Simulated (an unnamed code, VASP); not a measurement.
**AlPt3C in two plane-wave programs**

Wanted: the spread between two codes on one cell, functional and k mesh. The cell is taken from a series of runs on this material, whose earlier steps may have relaxed, scaled, displaced or heated it; both programs get it as it stands.

Program: the unnamed code. Level of theory: plane waves, with VASP 6.6.1 beside it; PBEsol. Results are calculated unless marked as measured.

**1. Set-up**

Symmetry: Cmme, No. 67, orthorhombic system. The conventional cell has a = 8.266 Å, b = 8.266 Å, c = 4.133 Å, α = 90.00°, β = 90.00°, γ = 90.00°. Al has 10 Pt at 2.71 to 2.92 Å nearest. Nearest to Pt lie 2 C at 2.07 Å and 6 Pt at 2.71 to 2.92 Å and 4 Al at 2.92 Å. Nearest to Pt lie 2 C at 2.07 Å and 4 Al at 2.92 Å and 8 Pt at 2.92 to 2.94 Å. Nearest to Pt lie 2 C at 2.09 Å and 2 Pt at 2.71 Å and 2 Al at 2.71 Å. Nearest to C lie 6 Pt at 2.07 to 2.09 Å. Farther neighbours are not listed.

**2. The unnamed code: single point, PBEsol, pair 1**

The unnamed code runs on its PAW soft_1 files.

A single point takes one fixed geometry, so differences don't come from the geometry; what else differs is listed under the comparison.

File input.yaml:

```yaml
crystal:
  lattice:
    - [-4.1327502067, 0.0, 0.0]
    - [0.0, -4.1327502067, -4.1327502067]
    - [0.0, -4.1327502067, 4.1327502067]
  atoms:
    - { symbol: Al, position: [1.0, 1.0, 0.0] }
    - { symbol: Al, position: [1.0, 0.5, 0.5] }
    - { symbol: Pt, position: [0.0, 0.0, 0.5] }
    - { symbol: Pt, position: [0.0, 0.5, 0.0] }
    - { symbol: Pt, position: [0.5, 0.25, 0.75] }
    - { symbol: Pt, position: [0.5, 0.75, 0.25] }
    - { symbol: Pt, position: [0.5774302786, 0.25, 0.25] }
    - { symbol: Pt, position: [0.4225697214, 0.75, 0.75] }
    - { symbol: C, position: [0.5, 0.0, 0.5] }
    - { symbol: C, position: [0.5, 0.5, 0.0] }
kpoints:
  mp_grid: { grid: [10, 6, 6] }
hamiltonian:
  xc: pbesol
  pseudopotentials: { kind: paw, paw: { folder: soft_1 }, xc_functional: pbe }
scf:
  occupations: { method: methfessel_paxton, width: 0.2 }
output:
  forces: true
  stress: true
  eigenvalues: true
```

On the command line:

```bash
$ dft run input.yaml --threads 4 --pin off --max-ram 10240MiB --backend cpu --events-out ev --progress --plain --runs-dir out
```

Numbers of over 12 decimals in the logs are rounded to 6 here.

Output:

```text
Engine: dft, x86_64-unknown-linux-gnu
Pseudopotentials: kind: paw
Pseudopotential: Al, paw, valence charge 3, recommended cutoff 420 eV (normal), soft_1/Al.paw
Pseudopotential: Pt, paw, valence charge 18, recommended cutoff 420 eV (normal), soft_1/Pt.paw
Pseudopotential: C, paw, valence charge 4, recommended cutoff 420 eV (normal), soft_1/C.paw
Functional definition: PBEsol
  exchange = pbesol_x
  correlation = pbesol_c
Crystal: 10 atoms, lattice volume = 141.172 Å³
Basis set: ecut = 420 eV, 2729 PW (Γ), exchange–correlation on 60×80×80 points (8 copies of the dense FFT grid, shifted against one another)
Bands: 74, of which v1, the nominal top of the filled ones, is band 61 counted from 1 (60 counted from 0)
Symmetry: 8 space group operations
Space group: Cmme (ITA 67), of the structure as read, at distance tolerance 5.2e-5 Å
k-points: 78 of 360
Non-local potential: Al, projectors of the file, l = 0: 2, l = 1: 2, l = 2: 1
Non-local potential: Pt, projectors of the file, l = 0: 3, l = 1: 2, l = 2: 2, l = 3: 1
Non-local potential: C, projectors of the file, l = 0: 2, l = 1: 2, l = 2: 1
PAW form: soft (Blöchl's): semilocal exchange-correlation on the pseudo side does not see the compensation charge
PAW frozen core: Al, regenerated for the run's functional, and the local potential with it (the file was generated under x = pbe(κ = 0.804, μ = 0.219515), c = pbe(β = 0.066725))
PAW frozen core: Pt, regenerated for the run's functional, and the local potential with it (the file was generated under x = pbe(κ = 0.804, μ = 0.219515), c = pbe(β = 0.066725))
PAW frozen core: C, regenerated for the run's functional, and the local potential with it (the file was generated under x = pbe(κ = 0.804, μ = 0.219515), c = pbe(β = 0.066725))
PAW one-centre angular grid: Al, 110 points (default); XC on 64 Gauss nodes
PAW one-centre angular grid: Pt, 590 points (default); XC on 64 Gauss nodes
PAW one-centre angular grid: C, 110 points (default); XC on 64 Gauss nodes
Initial density: superposition of atomic densities (chi_scale 0.1, normalization cell, long waves kept (reshape's long-wave potential 0.00 eV rms))
Initial wavefunctions: pseudopotential atomic-orbital guess
Functional: x = pbesol(κ = 0.804, μ = 0.123457), c = pbesol(β = 0.046)
SCF iter   1: F=—  HF=-75857.549191 eV  |F-HF|=—  |Δ(HF+E_count)|=         —  Δρ=1.02e-1  dr2=1.65e1  ethr=3.10e-3  ⟨swp⟩=5.0  Hψ=19289  notcnv=0
preconditioner: auto → Kerker (q_TF=auto, 2.663 Å⁻¹)  [metal: Δε(μ)=0.005 eV  Ē_g=7.996 eV  σ=0.200 eV  W_gap=0.02  n_scr=46 (ndim 8)  ℏωp=26.9 eV  f_vac=0.000  D(μ)=6.43/eV (n_scr^D=62)]
SCF iter   2: F=—  HF=-75854.448729 eV  |F-HF|=—  |Δ(HF+E_count)|=    3.10e0  S|Δr|=    0.00e0  Δρ=4.98e-2  dr2=3.95e0  ethr=3.10e-3  ⟨swp⟩=2.0  Hψ=9595  notcnv=0  defer=224
SCF iter   3: F=—  HF=-75853.461517 eV  |F-HF|=—  |Δ(HF+E_count)|=   9.87e-1  S|Δr|=    0.00e0  Δρ=7.56e-3  dr2=6.43e-2  ethr=3.10e-3  ⟨swp⟩=2.0  Hψ=9190  notcnv=0  defer=224
SCF iter   4: F=—  HF=-75853.447854 eV  |F-HF|=—  |Δ(HF+E_count)|=   1.37e-2  S|Δr|=    0.00e0  Δρ=1.30e-3  dr2=2.71e-3  ethr=5.27e-5  ⟨swp⟩=1.0  Hψ=6712  notcnv=0  defer=222
SCF iter   5: F=—  HF=-75853.447240 eV  |F-HF|=—  |Δ(HF+E_count)|=   6.14e-4  S|Δr|=    0.00e0  Δρ=3.81e-4  dr2=2.83e-4  ethr=2.22e-6  ⟨swp⟩=2.2  Hψ=8052  notcnv=0  defer=222
SCF iter   6: F=—  HF=-75853.447132 eV  |F-HF|=—  |Δ(HF+E_count)|=   1.07e-4  S|Δr|=    0.00e0  Δρ=8.74e-5  dr2=1.40e-5  ethr=2.32e-7  ⟨swp⟩=2.0  Hψ=7263  notcnv=0  defer=222
SCF iter   7: F=—  HF=-75853.447070 eV  |F-HF|=—  |Δ(HF+E_count)|=   6.28e-5  S|Δr|=    0.00e0  Δρ=1.84e-5  dr2=5.23e-7  ethr=1.15e-8  ⟨swp⟩=2.0  Hψ=7972  notcnv=0  defer=222
SCF iter   8: F=-75853.447070 eV  HF=-75853.447070 eV  |F-HF|=8.53e-9  |Δ(HF+E_count)|=   1.08e-7  S|Δr|=    0.00e0  Δρ=3.68e-6  dr2=2.00e-8  ethr=8.20e-11  ⟨swp⟩=9.8  Hψ=22872  notcnv=0
SCF 1 converged in 8 iterations: F = -75853.447070 eV  dr2 = 2.00e-8
  greatest PAW one-centre occupation: 1.000 electrons in one spin orbital (limit 2), on the Pt atom at site 3 (counted from 0), in its partial waves of l = 0
SCF converged after 8 iterations
Stability not checked: this state was not tested for a lower state beside it, because cold or Methfessel-Paxton smearing, or corrected tetrahedra, fill the levels in a way that the test cannot read (fill_not_monotonic; see scf.lower_state_search)
Free energy (F): -75853.447070 eV
Harris-Foulkes:  -75853.447070 eV  (|F-HF|=8.53e-9)
Internal energy: -75853.449132 eV  (E = F + TS)
E sigma→0 (E₀):  -75853.447585 eV
Entropy (-TS):   0.002063 eV (0.206 meV/atom)
Fermi energy:    18.293169 eV
--- Per-component energies (eV) ---
  E_band       = -1239.344893
  E_kinetic    = 3808.727219
  E_local      = -12545.455463  (includes V_loc(G=0)·N_el)
  E_nonlocal   = 1309.525531
  E_hartree    = 4966.270979
  E_xc         = -1555.549600
  E_vxc        = -1801.614646  (∫ρ·V_xc dr)
  E_paw        = -57181.354390  (= ΣΔE_a)
  E_vpaw       = -1943.075844  (= ΣTr[D̂ρ^β])
  E_aug_tail   = 0.006493  (compensation charges beyond the density's cutoff)
  E_ewald      = -14657.422569
  E_core_change = 1.802667  (= ΣΔE_core)
  E_smearing   = 0.002063  (= −TS)
  E_closure    = 0.000000  (closes the sum)
  Σ components = -75853.447070   (vs F -75853.447070, Δ=0.00e0)
--- Forces (eV/Å), atoms counted from 1 ---
  atom   1  Al     0.00000000     0.00000000     0.00000000
  atom   2  Al     0.00000000     0.00000000     0.00000000
  atom   3  Pt     0.00000000     0.00000000     0.00000000
  atom   4  Pt     0.00000000     0.00000000    -0.00000000
  atom   5  Pt     0.00000000     0.00000000     0.00000000
  atom   6  Pt     0.00000000     0.00000000     0.00000000
  atom   7  Pt    -0.72621514     0.00000000     0.00000000
  atom   8  Pt     0.72621514     0.00000000     0.00000000
  atom   9  C      0.00000000     0.00000000     0.00000000
  atom  10  C      0.00000000     0.00000000     0.00000000
  max |Σ_I F_I| component: 1.58e-30 eV/Å
--- Stress (GPa, compression-positive) ---
        2.569686       0.000000       0.000000
        0.000000       0.561277       0.000000
        0.000000       0.000000      -1.724525
  P = ⅓ Tr σ = 0.4688 GPa (4.688 kbar)
--- Band table (eV; the first three rows and the last of 78) ---
  k-point 0: bands = [... 57 lower, 17.1840, 17.2286, 17.4005, 17.6666, 17.6919, 18.6089, 19.6624, 19.8759, ... 9 higher]
  k-point 1: bands = [... 57 lower, 17.0760, 17.3625, 17.4574, 17.7078, 17.9624, 18.5904, 19.5059, 20.0284, ... 9 higher]
  k-point 2: bands = [... 57 lower, 16.8894, 17.6149, 17.6526, 17.8617, 18.4816, 18.5132, 19.1657, 20.4581, ... 9 higher]
  k-point 77: bands = [... 57 lower, 16.7237, 17.3732, 17.6459, 17.8926, 17.9034, 19.1439, 20.0597, 20.4149, ... 9 higher]
```

Run time: 6.9 s. Hardware: 4 threads of Intel Xeon Platinum 8488C (Sapphire Rapids), shared host; peak memory 0.96 GiB.

The run ends at a pressure of 0.47 GPa, with forces up to 0.73 eV/Å.

**3. VASP: single point, PBEsol, pair 1**

The same cell, functional, mesh and smearing now go to VASP, with its own data sets.

Lines of VASP's logs that name or quote its potential files are left out.

File INCAR:

```
SYSTEM = AlPt3C
PREC = Accurate
ENCUT = 600
EDIFF = 1E-06
NELM = 120
ISMEAR = 1
SIGMA = 0.2
LREAL = .FALSE.
ALGO = Normal
GGA = PS
NBANDS = 47
LASPH = .TRUE.
LORBIT = 11
LWAVE = .FALSE.
LCHARG = .FALSE.
ISIF = 2
GGA_COMPAT = .FALSE.
KPAR = 2
```

File POSCAR:

```
AlPt3C
1.0
   -4.1327502067      0.0000000000      0.0000000000
    0.0000000000     -4.1327502067     -4.1327502067
    0.0000000000     -4.1327502067      4.1327502067
Al Pt C
2 6 2
Direct
    0.0000000000      0.0000000000      0.0000000000
    0.0000000000      0.5000000000      0.5000000000
    0.0000000000      0.0000000000      0.5000000000
    0.0000000000      0.5000000000      0.0000000000
    0.5000000000      0.2500000000      0.7500000000
    0.5000000000      0.7500000000      0.2500000000
    0.5774302786      0.2500000000      0.2500000000
    0.4225697214      0.7500000000      0.7500000000
    0.5000000000      0.0000000000      0.5000000000
    0.5000000000      0.5000000000      0.0000000000
```

File KPOINTS:

```
Automatic mesh
0
Gamma
10 6 6
0 0 0
```

Potentials, in the order of the species: Al, Pt and C (PBE family, release 64).

On the command line:

```bash
$ mpirun -np 2 vasp_std
```

Output:

```text
[banner, memory and clock lines left out]
running    2 mpi-ranks, on    1 nodes
 distrk:  each k-point on    1 cores,    2 groups
 distr:  one band on    1 cores,    1 groups

 POSCAR found type information on POSCAR AlPtC
 POSCAR found :  3 types and      10 ions
|                                                                             |
|               ----> ADVICE to this user running VASP <----                  |
|                                                                             |
|     You enforced a specific xc type in the INCAR file but a different       |
|     [... a line on the potential file left out ...]
|     I HOPE YOU KNOW WHAT YOU ARE DOING!                                     |
|                                                                             |

 LDA part: xc-table for (Slater+PW92), standard interpolation
 POSCAR, INCAR and KPOINTS ok, starting setup
 FFT: planning ... GRIDC
 FFT: planning ... GRID_SOFT
 FFT: planning ... GRID
 WAVECAR not read
 entering main loop
       N       E                     dE             d eps       ncg     rms          rms(c)
DAV:   1     0.462539086847E+03    0.46254E+03   -0.39208E+04  7332   0.165E+03
DAV:   2    -0.432792465854E+02   -0.50582E+03   -0.48053E+03  7918   0.330E+02
DAV:   3    -0.722206434243E+02   -0.28941E+02   -0.27939E+02  9152   0.696E+01
DAV:   4    -0.729146875545E+02   -0.69404E+00   -0.69158E+00  8361   0.114E+01
DAV:   5    -0.729286830340E+02   -0.13995E-01   -0.13990E-01  8723   0.158E+00    0.436E+01
DAV:   6    -0.684224548826E+02    0.45062E+01   -0.24438E+01  8716   0.237E+01    0.196E+01
DAV:   7    -0.680616774031E+02    0.36078E+00   -0.27112E+00  8129   0.907E+00    0.116E+01
DAV:   8    -0.679977840131E+02    0.63893E-01   -0.80254E-01  8315   0.628E+00    0.236E+00
DAV:   9    -0.679371482609E+02    0.60636E-01   -0.22446E-01  8296   0.369E+00    0.456E-01
DAV:  10    -0.679349847938E+02    0.21635E-02   -0.33077E-02  8641   0.830E-01    0.257E-01
DAV:  11    -0.679344915921E+02    0.49320E-03   -0.27791E-03  8473   0.287E-01    0.101E-01
DAV:  12    -0.679344580109E+02    0.33581E-04   -0.51775E-04  8256   0.139E-01    0.472E-02
DAV:  13    -0.679344447359E+02    0.13275E-04   -0.67052E-05  8416   0.618E-02    0.145E-02
DAV:  14    -0.679344441734E+02    0.56253E-06   -0.87467E-06  8276   0.134E-02
   1 F= -.67934444E+02 E0= -.67935274E+02  d E =0.248848E-02
```

From OUTCAR (step 3):

```text
ion  position               nearest neighbor table
   1  0.000  0.000  0.000-   7 2.71   8 2.71   5 2.92   6 2.92   3 2.92   4 2.92   3 2.92   4 2.92
                             5 2.92   6 2.92   7 3.16   8 3.16
   2  0.000  0.500  0.500-   7 2.71   8 2.71   5 2.92   6 2.92   3 2.92   4 2.92   4 2.92   3 2.92
                             5 2.92   6 2.92   7 3.16   8 3.16
   3  0.000  0.000  0.500-   9 2.07   9 2.07   7 2.71   8 2.71   1 2.92   2 2.92   5 2.92   1 2.92
                             2 2.92   5 2.92   6 2.92   6 2.92   8 3.16   7 3.16
   4  0.000  0.500  0.000-  10 2.07  10 2.07   7 2.71   8 2.71   1 2.92   2 2.92   5 2.92   2 2.92
                             1 2.92   5 2.92   6 2.92   6 2.92   8 3.16   7 3.16
   5  0.500  0.250  0.750-   9 2.07  10 2.07   3 2.92   4 2.92   1 2.92   2 2.92   1 2.92   2 2.92
                             3 2.92   4 2.92   7 2.94   8 2.94   7 2.94   8 2.94
   6  0.500  0.750  0.250-   9 2.07  10 2.07   3 2.92   4 2.92   1 2.92   2 2.92   1 2.92   2 2.92
                             3 2.92   4 2.92   7 2.94   8 2.94   8 2.94   7 2.94
   7  0.577  0.250  0.250-   9 2.09  10 2.09   3 2.71   4 2.71   1 2.71   2 2.71   5 2.94   6 2.94
                             5 2.94   6 2.94   1 3.16   2 3.16   3 3.16   4 3.16
   8  0.423  0.750  0.750-   9 2.09  10 2.09   3 2.71   4 2.71   1 2.71   2 2.71   5 2.94   6 2.94
                             6 2.94   5 2.94   3 3.16   4 3.16   1 3.16   2 3.16
   9  0.500  0.000  0.500-   3 2.07   5 2.07   6 2.07   3 2.07   8 2.09   7 2.09
  10  0.500  0.500  0.000-   4 2.07   5 2.07   6 2.07   4 2.07   8 2.09   7 2.09

  LATTYP: Found a simple tetragonal cell.
 ALAT       =     5.8445913922
 C/A-ratio  =     0.7071067812

 Subroutine GETGRP returns: Found  8 space group operations
 (whereof  4 operations were pure point group operations)

The static configuration has the point symmetry C_2h.
 The point group associated with its full space group is D_2h.

 Found     78 irreducible k-points:

   k-points           NKPTS =     78   k-points in BZ     NKDIM =     78   number of bands    NBANDS=     47

   dimension x,y,z NGX =    36 NGY =   48 NGZ =   48
   dimension x,y,z NGXF=    72 NGYF=   96 NGZF=   96

   ENCUT  =  600.0 eV  44.10 Ry    6.64 a.u.   8.25 11.67 11.67*2*pi/ulx,y,z

   NELECT =      74.0000    total number of electrons

 k-points in reciprocal lattice and weights: Automatic mesh
   0.00000000  0.00000000  0.00000000       0.003
   0.10000000  0.00000000  0.00000000       0.006
   0.20000000  0.00000000  0.00000000       0.006
   0.30000000  0.00000000  0.00000000       0.006
   0.40000000  0.00000000  0.00000000       0.006
   0.50000000  0.00000000  0.00000000       0.003
   0.00000000  0.16666667  0.00000000       0.011
   0.10000000  0.16666667  0.00000000       0.022
   0.20000000  0.16666667  0.00000000       0.022
[...]
0.40000000  0.50000000  0.50000000       0.006
   0.50000000  0.50000000  0.50000000       0.003

 average (electrostatic) potential at core
       1 -71.2904       2 -71.2904       3 -64.1363       4 -64.1363       5 -64.0373
       6 -64.0373       7 -64.2929       8 -64.2929       9 -46.4614      10 -46.4614

 E-fermi :  10.2506

 k-point     1 :       0.0000    0.0000    0.0000
  band No.  band energies     occupation
    ...
     34       9.1576      2.00000
     35       9.1867      2.00000
     36       9.3598      2.00000
     37       9.6294      2.00010
     38       9.6520      2.00019
     39      10.5582     -0.05182
     40      11.6244     -0.00000
     41      11.8397     -0.00000
     42      12.1343     -0.00000
     43      12.8234     -0.00000
    ...

 k-point     2 :       0.1000    0.0000    0.0000
  band No.  band energies     occupation
    ...
     34       9.0985      2.00000
     35       9.1848      2.00000
     36       9.4283      2.00000
     37       9.6277      2.00010
     38       9.6604      2.00025
     39      10.6700     -0.01154
     40      11.5306     -0.00000
     41      11.7695     -0.00000
     42      12.1785     -0.00000
     43      13.1985     -0.00000
    ...

 k-point     3 :       0.2000    0.0000    0.0000
  band No.  band energies     occupation
    ...
     34       9.1790      2.00000
     35       9.3926      2.00000
     36       9.6034      2.00005
     37       9.6098      2.00006
     38       9.6112      2.00006
     39      11.0333     -0.00000
     40      11.3917     -0.00000
     41      12.1841     -0.00000
     42      12.4806     -0.00000
     43      12.8647     -0.00000
    ...

  Total        2.4273839      0.6675700     -1.4005441      0.0000000      0.0000000      0.0000000
  in kB       27.5487305      7.5763488    -15.8949773      0.0000000      0.0000000      0.0000000
  external PRESSURE =       6.4100340 kB  Pullay stress =       0.0000000 kB

  energy-cutoff  :      600.00
  volume of cell :      141.17
      direct lattice vectors                 reciprocal lattice vectors
    -4.132750207  0.000000000  0.000000000    -0.241969621  0.000000000  0.000000000
     0.000000000 -4.132750207 -4.132750207     0.000000000 -0.120984810 -0.120984810
     0.000000000 -4.132750207  4.132750207     0.000000000 -0.120984810  0.120984810

 POSITION                                       TOTAL-FORCE (eV/Angst)
 -----------------------------------------------------------------------------------
      0.00000      0.00000      0.00000         0.000000     -0.000000      0.000000
      0.00000     -4.13275      0.00000         0.000000     -0.000000      0.000000
      0.00000     -2.06638      2.06638         0.000000      0.000000      0.000000
      0.00000     -2.06638     -2.06638         0.000000     -0.000000      0.000000
     -2.06638     -4.13275      2.06638         0.000000      0.000000     -0.000000
     -2.06638     -4.13275     -2.06638         0.000000     -0.000000      0.000000
     -2.38638     -2.06638      0.00000        -0.734977     -0.000000      0.000000
     -1.74638     -6.19913      0.00000         0.734977     -0.000000      0.000000
     -2.06638     -2.06638      2.06638         0.000000     -0.000000      0.000000
     -2.06638     -2.06638     -2.06638         0.000000     -0.000000     -0.000000
 -----------------------------------------------------------------------------------
    total drift:                               -0.000000      0.000000      0.000000

  FREE ENERGIE OF THE ION-ELECTRON SYSTEM (eV)
  ---------------------------------------------------
  free  energy   TOTEN  =       -67.9344441734 eV

  energy  without entropy=      -67.9369326566  energy(sigma->0) =      -67.93527367

 total charge
# of ion       s       p       d       tot
------------------------------------------
    1        0.350   0.286   0.000   0.636
    2        0.350   0.286   0.000   0.636
    3        0.637   0.671   8.219   9.527
    4        0.637   0.671   8.219   9.527
    5        0.606   0.635   8.237   9.477
    6        0.606   0.635   8.237   9.477
    7        0.620   0.661   8.212   9.494
    8        0.620   0.661   8.212   9.494
    9        0.836   1.520   0.000   2.355
   10        0.836   1.520   0.000   2.355
--------------------------------------------------
tot          6.099   7.544  49.335  62.978

[... 3 further parts left out ...]
```

The run ends at a pressure of 0.64 GPa, with forces up to 0.73 eV/Å.

**4. Differences**

Known differences besides the potentials themselves: the data sets hold 122 valence electrons in the unnamed code (on its PAW soft_1 files) and 74 in VASP; the cutoff is 420 eV in the unnamed code and 600 eV in VASP; the unnamed code makes its cores anew for this functional, VASP keeps those of its PBE data sets. Total energies have different zeros and are not compared.

Compared:

| quantity | unnamed code | VASP | difference |
| --- | --- | --- | --- |
| pressure (GPa) | 0.47 | 0.64 | -0.17 |

Forces (eV/Å; atoms numbered as in POSCAR):

| atom | unnamed code x, y, z | VASP x, y, z |
| --- | --- | --- |
| Al1 | 0.000, 0.000, 0.000 | 0.000, 0.000, 0.000 |
| Al2 | 0.000, 0.000, 0.000 | 0.000, 0.000, 0.000 |
| Pt3 | 0.000, 0.000, 0.000 | 0.000, 0.000, 0.000 |
| Pt4 | 0.000, 0.000, 0.000 | 0.000, 0.000, 0.000 |
| Pt5 | 0.000, 0.000, 0.000 | 0.000, 0.000, 0.000 |
| Pt6 | 0.000, 0.000, 0.000 | 0.000, 0.000, 0.000 |
| Pt7 | -0.726, 0.000, 0.000 | -0.735, 0.000, 0.000 |
| Pt8 | 0.726, 0.000, 0.000 | 0.735, 0.000, 0.000 |
| C9 | 0.000, 0.000, 0.000 | 0.000, 0.000, 0.000 |
| C10 | 0.000, 0.000, 0.000 | 0.000, 0.000, 0.000 |

The forces differ by 2.3 meV/Å r.m.s., which is 1.2 % of the r.m.s. force of 0.190 eV/Å (both taken over all components).

[end of part 1 of 2]

[Lines on the potential files, build, host, timing and source positions are cut from VASP's logs without a mark.]

[Logs are printed without paths, hosts, clocks, repeated set-up lines and the standing remarks that a program may print on its own settings, such as how far it seeks lower states.]

[Hosts, paths, dates, database ids (printed as entryN), source tags and the programs' standing remarks are cut or masked in the printed files.]

[VASP runs that did not converge can be left out without a line of their own.]
